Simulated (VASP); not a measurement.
# SbAs (R-3m) in VASP: further runs, part 2 of 2

VASP 6.6.1. The steps go on from the part before.

## (5) Single point, PBE

INCAR

```
SYSTEM = SbAs
PREC = Accurate ; ENCUT = 520
EDIFF = 1E-7 ; ISMEAR = -1
SIGMA = 0.05 ; LREAL = .False.
LASPH = .True. ; NELM = 100
ALGO = Fast ; ISIF = 2
LWAVE = .False. ; LCHARG = .True.
GGA = PE ; LELF = .True.
LVHAR = .True. ; NBANDS = 12
```

KPOINTS

```
regular mesh
0
Gamma
  8 8 8
  0 0 0
```

POSCAR

```
SbAs
1.0
    2.0127488605      1.1620610964      3.6123300000
   -2.0127488605      1.1620610964      3.6123300000
    0.0000000000     -2.3241221929      3.6123300000
Sb As
1 1
Direct
    0.5000000000      0.5000000000      0.5000000000
    0.0000000000      0.0000000000      0.0000000000
```

Potentials or basis: VASP PAW PBE potentials, release 64 (Sb, As).

Run with:

```
cat potpaw_PBE.64/Sb/POTCAR potpaw_PBE.64/As/POTCAR > POTCAR
mpirun -np 1 vasp_std > vasp.out
```

OUTCAR:

```text
SYSTEM = SbAs
   PREC = Accurate
   ENCUT = 520
   EDIFF = 1E-7
   ISMEAR = -1
   LREAL = .False.
   LASPH = .True.
   NELM = 100
   ISIF = 2
   GGA = PE

 ion  position               nearest neighbor table
   1  0.500  0.500  0.500-   2 2.94   2 2.94   2 2.94   2 2.94   2 2.94   2 2.94
   2  0.000  0.000  0.000-   1 2.94   1 2.94   1 2.94   1 2.94   1 2.94   1 2.94

  LATTYP: Found a trigonal (rhomboedric) cell.
 ALAT       =     4.2954012614
 COS(alpha) =     0.5608613182

  Lattice vectors:

[... 539 lines left out ...]
      7       6.9747      0.00002
      8       9.6729      0.00000
      9      12.7035      0.00000
     10      13.6883      0.00000
     11      14.2952      0.00000
     12      16.6728      0.00000

 [... further k-points ...]
[... 5 lines left out ...]
  --------------------------------------------------------------------------------------
  -------------------------------------------------------------------------------------
  Total        0.0058216      0.0058216     -1.2010537     -0.0000000      0.0000000      0.0000000
  in kB        0.1839899      0.1839899    -37.9590888     -0.0000000      0.0000000      0.0000000
  external PRESSURE =     -12.5303696 kB  Pullay stress =       0.0000000 kB

 VOLUME and BASIS-vectors are now :
 -----------------------------------------------------------------------------
  energy-cutoff  :      520.00
  volume of cell :       50.69
      direct lattice vectors                 reciprocal lattice vectors
     2.012748860  1.162061096  3.612330000     0.248416486  0.143423325  0.092276545
    -2.012748860  1.162061096  3.612330000    -0.248416486  0.143423325  0.092276545
     0.000000000 -2.324122193  3.612330000     0.000000000 -0.286846651  0.092276545

 POSITION                                       TOTAL-FORCE (eV/Angst)
 -----------------------------------------------------------------------------------
      0.00000     -0.00000      5.41850         0.000000      0.000000     -0.000000
      0.00000      0.00000      0.00000        -0.000000     -0.000000      0.000000
 -----------------------------------------------------------------------------------
    total drift:                               -0.000000     -0.000000     -0.000000

  FREE ENERGIE OF THE ION-ELECTRON SYSTEM (eV)
  ---------------------------------------------------
  free  energy   TOTEN  =        -8.6761417040 eV

  energy  without entropy=       -8.6692532220  energy(sigma->0) =       -8.67269746
```

OSZICAR:

```text
N       E                     dE             d eps       ncg     rms          rms(c)
DAV:   1     0.244384736559E+02    0.24438E+02   -0.39395E+03  1560   0.688E+02
DAV:   2    -0.710366456332E+01   -0.31542E+02   -0.30513E+02  2128   0.102E+02
DAV:   3    -0.873386338822E+01   -0.16302E+01   -0.16011E+01  1920   0.221E+01
DAV:   4    -0.874571019375E+01   -0.11847E-01   -0.11846E-01  1788   0.231E+00
DAV:   5    -0.874580233510E+01   -0.92141E-04   -0.92140E-04  1932   0.230E-01    0.278E+00
RMM:   6    -0.867298090994E+01    0.72821E-01   -0.83286E-02  1564   0.114E+00    0.155E+00
RMM:   7    -0.867511366779E+01   -0.21328E-02   -0.71158E-03  1673   0.462E-01    0.752E-01
RMM:   8    -0.867613789774E+01   -0.10242E-02   -0.14207E-03  1735   0.261E-01    0.686E-02
RMM:   9    -0.867614939620E+01   -0.11498E-04   -0.30186E-04  1788   0.103E-01    0.518E-02
RMM:  10    -0.867614096316E+01    0.84330E-05   -0.47017E-05  1783   0.497E-02    0.600E-03
RMM:  11    -0.867614213050E+01   -0.11673E-05   -0.57066E-06  1876   0.191E-02    0.423E-03
RMM:  12    -0.867614181983E+01    0.31067E-06   -0.51627E-07  1880   0.600E-03    0.161E-03
RMM:  13    -0.867614168557E+01    0.13426E-06   -0.10723E-07  1459   0.280E-03    0.493E-04
RMM:  14    -0.867614170397E+01   -0.18395E-07   -0.17150E-08  1194   0.108E-03
   1 F= -.86761417E+01 E0= -.86726975E+01  d E =-.688848E-02
```

stdout:

```text
POSCAR found type information on POSCAR SbAs
 POSCAR found :  2 types and       2 ions
 scaLAPACK will be used
 LDA part: xc-table for (Slater+PW92), standard interpolation
 POSCAR, INCAR and KPOINTS ok, starting setup
 FFT: planning ... GRIDC
 FFT: planning ... GRID_SOFT
 FFT: planning ... GRID
 WAVECAR not read
 entering main loop
```

Wall time 27 s (1 thread of AMD EPYC 9R45 (Zen 5), shared host); peak memory 0.17 GiB.

Results:

| Item | Value |
| --- | --- |
| Free energy | -8.6761 eV |
| Pressure | -1.3 GPa |
| Band gap on the k mesh | none (metal or under the smearing width) |

Levels at points of the mesh, in eV from the Fermi level:
```csv
k point,band 1,band 2,band 3,band 4,band 5,band 6,band 7,band 8,band 9,band 10
"(0.00, 0.00, 0.00)",-13.37,-5.18,-2.47,-1.29,-1.29,3.54,3.54,3.98,4.73,5.85
"(0.50, 0.00, 0.00)",-10.97,-9.80,-1.28,-0.87,-0.80,-0.11,-0.06,0.45,8.35,8.67
"(0.50, 0.50, 0.00)",-10.90,-7.82,-5.95,-4.08,-3.32,2.51,5.31,5.56,7.06,9.72
"(0.50, 0.50, 0.50)",-11.26,-10.24,-0.50,-0.50,0.32,0.32,0.44,1.24,8.48,9.34
```

## (6) The runs side by side

```tsv
cell	k mesh	mesh quality	gap on the mesh (eV)	pressure (GPa)
atom 2 (As) moved by [0.0, 0.0, 0.12] A	11 × 11 × 11	not flagged	none	-0.6
z stretched by -4 % at fixed volume	11 × 11 × 11	not flagged	none	-0.9
as given	3 × 3 × 3	coarse	0.62	0.4
as given	8 × 8 × 8	not flagged	none	-1.3
```

Alike in all rows: task single point; level PBE; potentials or basis VASP PAW PBE potentials, release 64 (Sb, As); no spin polarisation; cutoff (eV) 520; smearing fermi-dirac 0.05 eV.

Caveats: some runs use coarse meshes; spin-orbit coupling is left out, which moves the levels of the heavy elements (some runs); an odd mesh through Γ misses points on the zone boundary, where band edges often lie (some runs).

Total energies depend on the potentials used, so only differences within one code and one set of settings carry meaning.
